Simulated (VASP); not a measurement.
# Sr2Ir (Fm-3m) in VASP: notebook

Runs on Sr2Ir. Level: PBEsol. Tasks: single point.

Everything below comes from runs of VASP 6.6.1. Logs are shortened: lines on timing, memory, paths and dates and some standing lists are left out, and cuts for length are marked.

## (1) The cell of the first run

It takes space group Fm-3m (No. 225, cubic). The conventional cell has a = 7.224 Å, b = 7.224 Å, c = 7.224 Å, α = 90.00°, β = 90.00°, γ = 90.00°. Within 4.1 Å of Sr (site symmetry -43m) lie 4 Ir at 3.13 Å and 6 Sr at 3.61 Å. Ir (site symmetry m-3m) has 8 Sr at 3.13 Å within 4.1 Å.

## (2) Single point, PBEsol

Contents of INCAR:

```
SYSTEM = Sr2Ir
  PREC = Accurate
  ENCUT = 500
  EDIFF = 1E-6
  ISMEAR = 0
  SIGMA = 0.05
  LREAL = .FALSE.
  LASPH = .TRUE.
  NELM = 120
  ALGO = Normal
  ISIF = 2
  LWAVE = .FALSE.
  LCHARG = .FALSE.
  GGA = PS
  NBANDS = 22
  GGA_COMPAT = .FALSE.
```

Contents of KPOINTS:

```
Automatic mesh
0
G
  6 6 6
  0 0 0
```

Contents of POSCAR:

```
Sr2Ir
1.0
    0.0000000000      3.6122277800      3.6122277800
    3.6122277800      0.0000000000      3.6122277800
    3.6122277800      3.6122277800      0.0000000000
Sr Ir
2 1
Direct
    0.7500000000      0.7500000000      0.7500000000
    0.2500000000      0.2500000000      0.2500000000
    0.0000000000      0.0000000000      0.0000000000
```

Potentials or basis: VASP PAW PBE potentials, release 64 (Sr_sv, Ir).

Started as:

```sh
$ cat potpaw_PBE.64/Sr_sv/POTCAR potpaw_PBE.64/Ir/POTCAR > POTCAR
$ mpirun -np 1 vasp_std > vasp.out
```

OUTCAR:

```text
SYSTEM = Sr2Ir
   PREC = Accurate
   ENCUT = 500
   EDIFF = 1E-6
   ISMEAR = 0
   LREAL = .FALSE.
   LASPH = .TRUE.
   NELM = 120
   ISIF = 2
   GGA = PS

 ion  position               nearest neighbor table
   1  0.750  0.750  0.750-   3 3.13   3 3.13   3 3.13   3 3.13   2 3.61   2 3.61   2 3.61   2 3.61
                             2 3.61   2 3.61
   2  0.250  0.250  0.250-   3 3.13   3 3.13   3 3.13   3 3.13   1 3.61   1 3.61   1 3.61   1 3.61
                             1 3.61   1 3.61
   3  0.000  0.000  0.000-   1 3.13   1 3.13   1 3.13   2 3.13   2 3.13   2 3.13   1 3.13   2 3.13

  LATTYP: Found a face centered cubic cell.
 ALAT       =     7.2244555600

  Lattice vectors:

 A1 = (   0.0000000000,   3.6122277800,   3.6122277800)
 A2 = (   3.6122277800,   0.0000000000,   3.6122277800)
 A3 = (   3.6122277800,   3.6122277800,   0.0000000000)

Analysis of symmetry for initial positions (statically):
=====================================================================
 Subroutine PRICEL returns:
 Original cell was already a primitive cell.

 Routine SETGRP: Setting up the symmetry group for a
 face centered cubic supercell.

 Subroutine GETGRP returns: Found 48 space group operations
 (whereof 48 operations were pure point group operations)
 out of a pool of 48 trial point group operations.

The static configuration has the point symmetry O_h .

Analysis of symmetry for dynamics (positions and initial velocities):
=====================================================================
 Subroutine PRICEL returns:
 Original cell was already a primitive cell.

 Routine SETGRP: Setting up the symmetry group for a
 face centered cubic supercell.

 Subroutine GETGRP returns: Found 48 space group operations
 (whereof 48 operations were pure point group operations)
 out of a pool of 48 trial point group operations.

The dynamic configuration has the point symmetry O_h .

 Subroutine INISYM returns: Found 48 space group operations
 (whereof 48 operations are pure point group operations),
 and found     1 'primitive' translations

----------------------------------------------------------------------------------------

                                     Primitive cell

  volume of cell :      94.2661

  direct lattice vectors                    reciprocal lattice vectors
     0.000000000  3.612227780  3.612227780    -0.138418735  0.138418735  0.138418735
     3.612227780  0.000000000  3.612227780     0.138418735 -0.138418735  0.138418735
     3.612227780  3.612227780  0.000000000     0.138418735  0.138418735 -0.138418735

  length of vectors
     5.108461517  5.108461517  5.108461517     0.239748282  0.239748282  0.239748282

  position of ions in fractional coordinates (direct lattice)
     0.750000000  0.750000000  0.750000000
     0.250000000  0.250000000  0.250000000
     0.000000000  0.000000000  0.000000000

  ion indices of the primitive-cell ions
   primitive index   ion index
                 1           1
                 2           2
                 3           3

----------------------------------------------------------------------------------------

 KPOINTS: Automatic mesh

Automatic generation of k-mesh.
 Grid dimensions read from file:
 generate k-points for:    6    6    6

 Generating k-lattice:

  Cartesian coordinates                     Fractional coordinates (reciprocal lattice)
    -0.023069789  0.023069789  0.023069789     0.166666667  0.000000000  0.000000000
     0.023069789 -0.023069789  0.023069789     0.000000000  0.166666667  0.000000000
     0.023069789  0.023069789 -0.023069789     0.000000000  0.000000000  0.166666667

  Length of vectors
     0.039958047  0.039958047  0.039958047

  Shift w.r.t. Gamma in fractional coordinates (k-lattice)
     0.000000000  0.000000000  0.000000000

 Subroutine IBZKPT returns following result:
 ===========================================

 Found     16 irreducible k-points:

 Following reciprocal coordinates:
            Coordinates               Weight
  0.000000  0.000000  0.000000      1.000000
  0.166667  0.000000  0.000000      8.000000
  0.333333  0.000000  0.000000      8.000000
  0.500000  0.000000  0.000000      4.000000
  0.166667  0.166667  0.000000      6.000000
  0.333333  0.166667  0.000000     24.000000
[... 8 lines left out ...]
 -0.333333  0.333333  0.166667     24.000000
 -0.333333  0.500000  0.166667     12.000000
   k-points           NKPTS =     16   k-points in BZ     NKDIM =     16   number of bands    NBANDS=     22
   number of dos      NEDOS =    301   number of ions     NIONS =      3
   total plane-waves  NPLWV =  64000
   dimension x,y,z NGX =    40 NGY =   40 NGZ =   40
   dimension x,y,z NGXF=    80 NGYF=   80 NGZF=   80
   ions per type =               2   1
   NGX,Y,Z   is equivalent  to a cutoff of  13.02, 13.02, 13.02 a.u.
   NGXF,Y,Z  is equivalent  to a cutoff of  26.03, 26.03, 26.03 a.u.
 SYSTEM =  Sr2Ir
   PREC   = accura    normal or accurate (medium, high low for compatibility)
   ISTART =      0    job   : 0-new  1-cont  2-samecut
   ICHARG =      2    charge: 1-file 2-atom 10-const
   ISPIN  =      1    spin polarized calculation?
   LNONCOLLINEAR =      F non collinear calculations
   LSORBIT =      F    spin-orbit coupling
   LASPH  =      T    aspherical Exc in radial PAW
   ENCUT  =  500.0 eV  36.75 Ry    6.06 a.u.   9.31  9.31  9.31*2*pi/ulx,y,z
   NELM   =    120;   NELMIN=  2; NELMDL= -5     # of ELM steps
   EDIFF  = 0.1E-05   stopping-criterion for ELM
   LREAL  =      F    real-space projection
   EDIFFG = 0.1E-04   stopping-criterion for IOM
   NSW    =      0    number of steps for IOM
   IBRION =     -1    ionic relax: 0-MD 1-quasi-New 2-CG
   NFREE  =      0    steps in history (QN), initial steepest desc. (CG)
   ISIF   =      2    stress and relaxation
   ISYM   =      2    0-nonsym 1-usesym 2-fastsym
   POTIM  = 0.5000    time-step for ionic-motion
   TEBEG  =    0.0;   TEEND  =   0.0 temperature during run
   PSTRESS=    0.0 pullay stress
   NELECT =      29.0000    total number of electrons
   NUPDOWN=      -1.0000    fix difference up-down
   EMIN   =  10.00;   EMAX   =-10.00  energy-range for DOS
   EFERMI =   0.00;   METHOD = LEGACY
   ISMEAR =     0;   SIGMA  =   0.05  broadening in eV -4-tet -1-fermi 0-gaus
   EFERMI_NEDOS =   21; number of points for ismear=-14 and -15
   IALGO  =     38    algorithm
   IMIX   =      4    mixing-type and parameters
     AMIX     =   0.40;   BMIX     =  1.00
     AMIX_MAG =   1.60;   BMIX_MAG =  1.00
  volume/ion in A,a.u.               =      31.42       212.05
  Fermi-wavevector in a.u.,A,eV,Ry     =   1.105153  2.088436 16.617652  1.221363
  Thomas-Fermi vector in A             =   2.241636
   LORBIT       =      0    0 simple, 1 ext, 2 COOP (PROOUT), +10 PAW based schemes
   GGA     = PS    functional components
   LHFCALC =     F    Hartree Fock is set to
   AEXX    =    0.0000 exact exchange contribution
   IVDW    =     0    specifies the selected vdW correction
   LEPSILON=     F    determine dielectric tensor
   LRPA    =     F    only Hartree local field effects (RPA)
 non-spin polarized calculation
 Gauss-broadening in eV      SIGMA  =   0.05
  energy-cutoff  :      500.00
  volume of cell :       94.27
 maximum number of plane-waves:      2421
 NGX is ok and might be reduce to    40
   NGX = 19   NGY = 19   NGZ = 19

 number of electron      29.0000000 magnetization

 Free energy of the ion-electron system (eV)
  ---------------------------------------------------
  ext. energy  EPLUGINS =         0.00000000
  ---------------------------------------------------
  free energy    TOTEN  =       -13.54448671 eV

  energy without entropy =      -13.53896975  energy(sigma->0) =      -13.54172823

 E-fermi :   2.6606     XC(G=0):  -9.2846

 val. band max:        2.6537885816   @ k =  -0.3333   0.1667   0.0000
 cond. band min:       2.7014047375   @ k =  -0.3333   0.5000   0.1667
 fundamental gap:      0.0476161559
 Fermi energy:         2.6605614221

 k-point     1 :       0.0000    0.0000    0.0000
  band No.  band energies     occupation
      1     -32.2584      2.00000
      2     -32.1323      2.00000
      3     -14.5099      2.00000
      4     -14.5099      2.00000
      5     -14.5099      2.00000
      6     -14.0944      2.00000
[... 14 lines left out ...]
     21       9.7660      0.00000
     22       9.7660      0.00000

 k-point     2 :       0.1667    0.0000    0.0000
  band No.  band energies     occupation
      1     -32.2495      2.00000
      2     -32.1406      2.00000
      3     -14.4862      2.00000
      4     -14.4844      2.00000
      5     -14.4844      2.00000
      6     -14.1397      2.00000
[... 14 lines left out ...]
     21       8.4728      0.00000
     22       9.0404      0.00000

 k-point     3 :       0.3333    0.0000    0.0000
  band No.  band energies     occupation
      1     -32.2258      2.00000
      2     -32.1632      2.00000
      3     -14.4264      2.00000
      4     -14.4134      2.00000
      5     -14.4134      2.00000
      6     -14.2412      2.00000
[... 14 lines left out ...]
     21       7.8095      0.00000
     22       7.8095      0.00000

 k-point     4 :       0.5000    0.0000    0.0000
  band No.  band energies     occupation
      1     -32.1948      2.00000
      2     -32.1936      2.00000
      3     -14.3579      2.00000
      4     -14.3297      2.00000
      5     -14.3188      2.00000
      6     -14.3188      2.00000
[... 14 lines left out ...]
     21       6.8967      0.00000
     22       6.8967      0.00000

 k-point     5 :       0.1667    0.1667    0.0000
  band No.  band energies     occupation
      1     -32.2473      2.00000
      2     -32.1426      2.00000
      3     -14.5240      2.00000
      4     -14.5240      2.00000
      5     -14.3866      2.00000
      6     -14.2484      2.00000
[... 217 lines left out ...]
 k-point    14 :       0.5000    0.3333    0.1667
  band No.  band energies     occupation
      1     -32.2146      2.00000
      2     -32.1733      2.00000
      3     -14.5780      2.00000
      4     -14.5155      2.00000
      5     -14.4289      2.00000
      6     -14.2016      2.00000
[... 14 lines left out ...]
     21       7.0580      0.00000
     22       7.6776      0.00000

 k-point    15 :      -0.3333    0.3333    0.1667
  band No.  band energies     occupation
      1     -32.1938      2.00000
      2     -32.1935      2.00000
      3     -14.5951      2.00000
      4     -14.5704      2.00000
      5     -14.3200      2.00000
      6     -14.3157      2.00000
[... 14 lines left out ...]
     21       7.0377      0.00000
     22       7.7908      0.00000

 k-point    16 :      -0.3333    0.5000    0.1667
  band No.  band energies     occupation
      1     -32.2036      2.00000
      2     -32.1834      2.00000
      3     -14.6534      2.00000
      4     -14.5915      2.00000
      5     -14.4428      2.00000
      6     -14.1868      2.00000
[... 14 lines left out ...]
     21       7.2180      0.00000
     22       7.4516      0.00000

------------------------ aborting loop because EDIFF is reached ----------------------------------------

  FORCE on cell =-STRESS in cart. coord.  units (eV):
  Direction    XX          YY          ZZ          XY          YZ          ZX
  --------------------------------------------------------------------------------------
  -------------------------------------------------------------------------------------
  Total       -0.8244984     -0.8244984     -0.8244984      0.0000000      0.0000000     -0.0000000
  in kB      -14.0134485    -14.0134485    -14.0134485      0.0000000      0.0000000     -0.0000000
  external PRESSURE =     -14.0134485 kB  Pullay stress =       0.0000000 kB

 VOLUME and BASIS-vectors are now :
 -----------------------------------------------------------------------------
  energy-cutoff  :      500.00
  volume of cell :       94.27
      direct lattice vectors                 reciprocal lattice vectors
     0.000000000  3.612227780  3.612227780    -0.138418735  0.138418735  0.138418735
     3.612227780  0.000000000  3.612227780     0.138418735 -0.138418735  0.138418735
     3.612227780  3.612227780  0.000000000     0.138418735  0.138418735 -0.138418735

 POSITION                                       TOTAL-FORCE (eV/Angst)
 -----------------------------------------------------------------------------------
      5.41834      5.41834      5.41834        -0.000000     -0.000000     -0.000000
      1.80611      1.80611      1.80611         0.000000      0.000000      0.000000
      0.00000      0.00000      0.00000         0.000000     -0.000000     -0.000000
 -----------------------------------------------------------------------------------
    total drift:                               -0.000000     -0.000000      0.000000

  FREE ENERGIE OF THE ION-ELECTRON SYSTEM (eV)
  ---------------------------------------------------
  free  energy   TOTEN  =       -13.5444867085 eV

  energy  without entropy=      -13.5389697482  energy(sigma->0) =      -13.54172823
```

Run time: 35 s. Hardware: 1 thread of Intel Xeon Platinum 8559C (Emerald Rapids), shared host; peak memory 0.24 GiB.

Results:

- Free energy: -13.5445 eV
- Pressure: -1.4 GPa
- Band gap on the k mesh: zero (an odd number of electrons rules out a gap without spin polarisation)

Levels at points of the mesh, in eV from the Fermi level:
```tsv
k point	band 11	band 12	band 13	band 14	band 15	band 16	band 17	band 18
(0.00, 0.00, 0.00)	-1.57	-0.96	-0.96	-0.96	0.71	0.71	0.71	3.26
(0.50, 0.00, 0.00)	-1.28	-1.28	-1.12	-1.12	-0.69	1.91	1.91	3.63
(0.50, 0.50, 0.00)	-1.58	-1.13	-1.13	-0.89	-0.81	2.14	2.30	2.88
```

Caveat: the PAW data sets were made with another functional, which shifts forces and pressure a little; spin-orbit coupling is left out, which moves the levels of the heavy elements.

## (3) Single point, PBEsol

INCAR is that of step 2.

Contents of KPOINTS:

```
regular mesh
0
G
  7 7 7
  0 0 0
```

POSCAR is that of step 2.

Potentials or basis: VASP PAW PBE potentials, release 64 (Sr_sv, Ir).

Started as:

```sh
$ cat potpaw_PBE.64/Sr_sv/POTCAR potpaw_PBE.64/Ir/POTCAR > POTCAR
$ mpirun -np 1 vasp_std > vasp.out
```

Wall time 36 s (1 thread of Intel Xeon Platinum 8559C (Emerald Rapids), shared host); peak memory 0.25 GiB.

It converged, with:

| Quantity | Value |
| --- | --- |
| Free energy | -13.5504 eV |
| Pressure | -1.4 GPa |
| Band gap on the k mesh | zero (an odd number of electrons rules out a gap without spin polarisation) |

Levels at points of the mesh, in eV from the Fermi level:
```
           k point  band 11  band 12  band 13  band 14  band 15  band 16  band 17  band 18  band 19  band 20
(0.00, 0.00, 0.00)    -1.58    -0.97    -0.97    -0.97     0.70     0.70     0.70     3.25     3.25     4.23
```

Caveat: the PAW data sets were made with another functional, which shifts forces and pressure a little; spin-orbit coupling is left out, which moves the levels of the heavy elements.
